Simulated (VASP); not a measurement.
# La (P6_3/mmc) in VASP: single point with PBEsol

Aim: the single point of La with PBEsol.

Everything below comes from runs of VASP 6.6.1. Logs are shortened: lines on timing, memory, paths and dates and some standing lists are left out, and cuts for length are marked.

## (1) The cell of the first run

The structure is hexagonal, space group P6_3/mmc (No. 194). The conventional cell has a = 3.750 Å, b = 3.750 Å, c = 6.070 Å, α = 90.00°, β = 90.00°, γ = 120.00°. La (site symmetry -6m2) has 12 La at 3.73 to 3.75 Å within 4.9 Å.

## (2) Single point, PBEsol, non-collinear spin, zero start, spin-orbit coupling

INCAR reads:

```
ALGO = Normal ; EDIFF = 1E-7
ENCUT = 520 ; GGA = PS
GGA_COMPAT = F ; ISIF = 2
ISMEAR = -1 ; LASPH = T
LCHARG = F ; LMAXMIX = 6
LNONCOLLINEAR = T ; LORBIT = 11
LORBMOM = T ; LREAL = F
LSORBIT = T ; LWAVE = F
MAGMOM = 0 0 0 0 0 0 ; NBANDS = 34
NELM = 150 ; PREC = Accurate
SIGMA = 0.05
```

KPOINTS reads:

```
k-points
0
Gamma
  7 7 4
```

POSCAR reads:

```
La
1.0
    3.7500000000      0.0000000000      0.0000000000
   -1.8750000000      3.2475952642      0.0000000000
    0.0000000000      0.0000000000      6.0700000000
La
2
Direct
    0.3333333333      0.6666666667      0.2500000000
    0.6666666667      0.3333333333      0.7500000000
```

Potentials or basis: VASP PAW PBE potentials, release 64 (La).

The run is started by

```console
$ cat potpaw_PBE.64/La/POTCAR > POTCAR
$ mpirun -np 1 vasp_ncl > vasp.out
```

OUTCAR:

```text
EDIFF = 1E-7
   ENCUT = 520
   GGA = PS
   ISIF = 2
   ISMEAR = -1
   LASPH = T
   LNONCOLLINEAR = T
   LORBIT = 11
   LREAL = F
   LSORBIT = T
   NELM = 150
   PREC = Accurate

 ion  position               nearest neighbor table
   1  0.333  0.667  0.250-
   2  0.667  0.333  0.750-

  LATTYP: Found a hexagonal cell.
 ALAT       =     3.7500000000
 C/A-ratio  =     1.6186666667

  Lattice vectors:

 A1 = (   3.7500000000,   0.0000000000,   0.0000000000)
 A2 = (  -1.8750000000,   3.2475952642,   0.0000000000)
 A3 = (   0.0000000000,   0.0000000000,   6.0700000000)

Analysis of symmetry for initial positions (statically):
=====================================================================
 Subroutine PRICEL returns:
 Original cell was already a primitive cell.

 Routine SETGRP: Setting up the symmetry group for a
 hexagonal supercell.

 Subroutine GETGRP returns: Found 24 space group operations
 (whereof 12 operations were pure point group operations)
 out of a pool of 24 trial point group operations.

The static configuration has the point symmetry D_3d.
 The point group associated with its full space group is D_6h.

Analysis of symmetry for dynamics (positions and initial velocities):
=====================================================================
 Subroutine PRICEL returns:
 Original cell was already a primitive cell.

 Routine SETGRP: Setting up the symmetry group for a
 hexagonal supercell.

 Subroutine GETGRP returns: Found 24 space group operations
 (whereof 12 operations were pure point group operations)
 out of a pool of 24 trial point group operations.

The dynamic configuration has the point symmetry D_3d.
 The point group associated with its full space group is D_6h.

Analysis of structural, dynamic, and magnetic symmetry:
=====================================================================
 Subroutine PRICEL returns:
 Original cell was already a primitive cell.

 Routine SETGRP: Setting up the symmetry group for a
 hexagonal supercell.

 Subroutine GETGRP returns: Found 24 space group operations
 (whereof 12 operations were pure point group operations)
 out of a pool of 24 trial point group operations.

The overall configuration has the point symmetry D_3d.
 The point group associated with its full space group is D_6h.

 Subroutine INISYM returns: Found 24 space group operations
 (whereof 12 operations are pure point group operations),
 and found     1 'primitive' translations

----------------------------------------------------------------------------------------

                                     Primitive cell

  volume of cell :      73.9234

  direct lattice vectors                    reciprocal lattice vectors
     3.750000000  0.000000000  0.000000000     0.266666667  0.153960072  0.000000000
    -1.875000000  3.247595264  0.000000000     0.000000000  0.307920144  0.000000000
     0.000000000  0.000000000  6.070000000     0.000000000  0.000000000  0.164744646

  length of vectors
     3.750000000  3.750000000  6.070000000     0.307920144  0.307920144  0.164744646

  position of ions in fractional coordinates (direct lattice)
     0.333333333  0.666666667  0.250000000
     0.666666667  0.333333333  0.750000000

  ion indices of the primitive-cell ions
   primitive index   ion index
                 1           1
                 2           2

----------------------------------------------------------------------------------------

 KPOINTS: k-points

Automatic generation of k-mesh.
 Grid dimensions read from file:
 generate k-points for:    7    7    4

 Generating k-lattice:

  Cartesian coordinates                     Fractional coordinates (reciprocal lattice)
     0.038095238  0.021994296  0.000000000     0.142857143  0.000000000  0.000000000
     0.000000000  0.043988592  0.000000000     0.000000000  0.142857143  0.000000000
     0.000000000  0.000000000  0.041186161     0.000000000  0.000000000  0.250000000

  Length of vectors
     0.043988592  0.043988592  0.041186161

  Shift w.r.t. Gamma in fractional coordinates (k-lattice)
     0.000000000  0.000000000  0.000000000

 Subroutine IBZKPT returns following result:
 ===========================================

 Found     24 irreducible k-points:

 Following reciprocal coordinates:
            Coordinates               Weight
  0.000000  0.000000  0.000000      1.000000
[... 50 lines left out ...]
   TEBEG  =    0.0;   TEEND  =   0.0 temperature during run
   PSTRESS=    0.0 pullay stress
   NELECT =      22.0000    total number of electrons
   NUPDOWN=      -1.0000    fix difference up-down
   EMIN   =  10.00;   EMAX   =-10.00  energy-range for DOS
   EFERMI =   0.00;   METHOD = LEGACY
   ISMEAR =    -1;   SIGMA  =   0.05  broadening in eV -4-tet -1-fermi 0-gaus
   EFERMI_NEDOS =   21; number of points for ismear=-14 and -15
   IALGO  =     38    algorithm
   IMIX   =      4    mixing-type and parameters
     AMIX     =   0.40;   BMIX     =  1.00
     AMIX_MAG =   1.60;   BMIX_MAG =  1.00
  volume/ion in A,a.u.               =      36.96       249.43
  Fermi-wavevector in a.u.,A,eV,Ry     =   1.093004  2.065478 16.254307  1.194658
  Thomas-Fermi vector in A             =   2.229281
   LORBIT       =     11    0 simple, 1 ext, 2 COOP (PROOUT), +10 PAW based schemes
   GGA     = PS    functional components
   LHFCALC =     F    Hartree Fock is set to
   AEXX    =    0.0000 exact exchange contribution
   IVDW    =     0    specifies the selected vdW correction
   LEPSILON=     F    determine dielectric tensor
   LRPA    =     F    only Hartree local field effects (RPA)
  energy-cutoff  :      520.00
  volume of cell :       73.92
 maximum number of plane-waves:      4016
 NGX is ok and might be reduce to    28
   NGX = 13   NGY = 13   NGZ = 23

 number of electron      21.9999997 magnetization      -0.0000000     -0.0000000     -0.0000000

 number of electron      21.9999996 magnetization       0.0000000      0.0000000      0.0000000

 number of electron      21.9999996 magnetization      -0.0000000      0.0000000      0.0000000

 number of electron      21.9999996 magnetization       0.0000000     -0.0000000     -0.0000000

 Free energy of the ion-electron system (eV)
  ---------------------------------------------------
  ext. energy  EPLUGINS =         0.00000000
  ---------------------------------------------------
  free energy    TOTEN  =       -11.18253264 eV

  energy without entropy =      -11.13429620  energy(sigma->0) =      -11.15841442

 E-fermi :   7.7288     XC(G=0):  -9.7044

 val. band max:        7.6955064779   @ k =   0.1429   0.1429   0.5000
 cond. band min:       7.7439137759   @ k =   0.2857   0.1429   0.5000
 fundamental gap:      0.0484072980
 Fermi energy:         7.7288195241

 k-point     1 :       0.0000    0.0000    0.0000
  band No.  band energies     occupation
      1     -25.0560      1.00000
      2     -25.0560      1.00000
      3     -24.8486      1.00000
      4     -24.8486      1.00000
      5     -10.3212      1.00000
      6     -10.3212      1.00000
[... 877 lines left out ...]
     33       9.5956      0.00000
     34       9.5957      0.00000

------------------------ aborting loop because EDIFF is reached ----------------------------------------

  FORCE on cell =-STRESS in cart. coord.  units (eV):
  Direction    XX          YY          ZZ          XY          YZ          ZX
  --------------------------------------------------------------------------------------
  -------------------------------------------------------------------------------------
  Total       -0.8696794     -0.8696794     -0.4037698      0.0000000      0.0000000     -0.0000000
  in kB      -18.8489813    -18.8489813     -8.7510980      0.0000000      0.0000000     -0.0000000
  external PRESSURE =     -15.4830202 kB  Pullay stress =       0.0000000 kB

 VOLUME and BASIS-vectors are now :
 -----------------------------------------------------------------------------
  energy-cutoff  :      520.00
  volume of cell :       73.92
      direct lattice vectors                 reciprocal lattice vectors
     3.750000000  0.000000000  0.000000000     0.266666667  0.153960072  0.000000000
    -1.875000000  3.247595264  0.000000000     0.000000000  0.307920144  0.000000000
     0.000000000  0.000000000  6.070000000     0.000000000  0.000000000  0.164744646

 POSITION                                       TOTAL-FORCE (eV/Angst)
 -----------------------------------------------------------------------------------
     -0.00000      2.16506      1.51750        -0.000000      0.000000      0.000000
      1.87500      1.08253      4.55250         0.000000     -0.000000      0.000000
 -----------------------------------------------------------------------------------
    total drift:                                0.000000     -0.000000      0.000000

  FREE ENERGIE OF THE ION-ELECTRON SYSTEM (eV)
  ---------------------------------------------------
  free  energy   TOTEN  =       -11.1825326417 eV

  energy  without entropy=      -11.1342961986  energy(sigma->0) =      -11.15841442

 orbital moment (x)

 # of ion     p       d       f       tot
 ------------------------------------------------
  1         0.000   0.000  -0.000   0.000
  2         0.000   0.000  -0.000   0.000
 ------------------------------------------------
            0.000   0.000  -0.000   0.000

 orbital moment (y)

 # of ion     p       d       f       tot
 ------------------------------------------------
  1         0.000  -0.000  -0.000  -0.000
  2         0.000  -0.000   0.000  -0.000
 ------------------------------------------------
            0.000  -0.000  -0.000  -0.000

 orbital moment (z)

 # of ion     p       d       f       tot
 ------------------------------------------------
  1         0.000   0.000   0.000   0.000
  2         0.000   0.000   0.000   0.000
 ------------------------------------------------
            0.000   0.000   0.000   0.000

 Spin-Orbit-Coupling matrix elements

 Ion:    1  E_soc:     -0.6041176
 l=   1
     0.0000000    -0.0994841    -0.1000196
    -0.0994841     0.0000000    -0.0994841
    -0.1000196    -0.0994841     0.0000000
 l=   2
     0.0000000    -0.0001833     0.0000000    -0.0001833    -0.0006106
    -0.0001833     0.0000000    -0.0005604    -0.0001913    -0.0001833
     0.0000000    -0.0005604     0.0000000    -0.0005604     0.0000000
    -0.0001833    -0.0001913    -0.0005604     0.0000000    -0.0001833
    -0.0006106    -0.0001833     0.0000000    -0.0001833     0.0000000
 l=   3
     0.0000000    -0.0000245     0.0000000     0.0000000     0.0000000    -0.0000245    -0.0000745
    -0.0000245     0.0000000    -0.0000226     0.0000000    -0.0000226    -0.0000609    -0.0000083
     0.0000000    -0.0000226     0.0000000    -0.0000601    -0.0000035    -0.0000226     0.0000000
     0.0000000     0.0000000    -0.0000601     0.0000000    -0.0000601     0.0000000     0.0000000
     0.0000000    -0.0000226    -0.0000035    -0.0000601     0.0000000    -0.0000226     0.0000000
    -0.0000245    -0.0000609    -0.0000226     0.0000000    -0.0000226     0.0000000    -0.0000083
    -0.0000745    -0.0000083     0.0000000     0.0000000     0.0000000    -0.0000083     0.0000000

 Ion:    2  E_soc:     -0.6041176
 l=   1
     0.0000000    -0.0994841    -0.1000196
    -0.0994841     0.0000000    -0.0994841
    -0.1000196    -0.0994841     0.0000000
 l=   2
     0.0000000    -0.0001833     0.0000000    -0.0001833    -0.0006106
    -0.0001833     0.0000000    -0.0005604    -0.0001913    -0.0001833
     0.0000000    -0.0005604     0.0000000    -0.0005604     0.0000000
    -0.0001833    -0.0001913    -0.0005604     0.0000000    -0.0001833
    -0.0006106    -0.0001833     0.0000000    -0.0001833     0.0000000
 l=   3
     0.0000000    -0.0000245     0.0000000     0.0000000     0.0000000    -0.0000245    -0.0000745
    -0.0000245     0.0000000    -0.0000226     0.0000000    -0.0000226    -0.0000609    -0.0000083
     0.0000000    -0.0000226     0.0000000    -0.0000601    -0.0000035    -0.0000226     0.0000000
     0.0000000     0.0000000    -0.0000601     0.0000000    -0.0000601     0.0000000     0.0000000
     0.0000000    -0.0000226    -0.0000035    -0.0000601     0.0000000    -0.0000226     0.0000000
    -0.0000245    -0.0000609    -0.0000226     0.0000000    -0.0000226     0.0000000    -0.0000083
    -0.0000745    -0.0000083     0.0000000     0.0000000     0.0000000    -0.0000083     0.0000000

 total charge

# of ion       s       p       d       f       tot
--------------------------------------------------
    1        2.100   5.537   0.879   0.085   8.601
    2        2.100   5.537   0.879   0.085   8.601
--------------------------------------------------
tot          4.200  11.074   1.758   0.169  17.202

 magnetization (x)

# of ion       s       p       d       f       tot
--------------------------------------------------
    1        0.000  -0.000  -0.000   0.000  -0.000
    2        0.000   0.000  -0.000   0.000  -0.000
--------------------------------------------------
tot          0.000  -0.000  -0.000   0.000  -0.000

 magnetization (y)

# of ion       s       p       d       f       tot
--------------------------------------------------
    1        0.000  -0.000   0.000   0.000   0.000
    2        0.000  -0.000   0.000   0.000   0.000
--------------------------------------------------
tot          0.000  -0.000   0.000   0.000   0.000

 magnetization (z)

# of ion       s       p       d       f       tot
--------------------------------------------------
    1        0.000   0.000   0.000   0.000   0.000
    2        0.000   0.000   0.000   0.000   0.000
--------------------------------------------------
tot          0.000   0.000   0.000   0.000   0.000
```

Run time: 3.6 min. Hardware: 1 thread of Intel Xeon Platinum 8259CL at 2.50GHz (Skylake/Cascade Lake), shared host; peak memory 0.38 GiB.

What came out:

| Quantity | Value |
| --- | --- |
| Free energy | -11.1825 eV |
| Pressure | -1.5 GPa |
| Net moment | 0.00 μB per cell |
| Valence electrons inside the program's atomic spheres | La 8.60 |

Moments on the atoms (μB; x, y, z):
```
La  0.00 0.00 0.00
La  0.00 0.00 0.00
```

Caveat: the PAW data sets were made with another functional, which shifts forces and pressure a little.
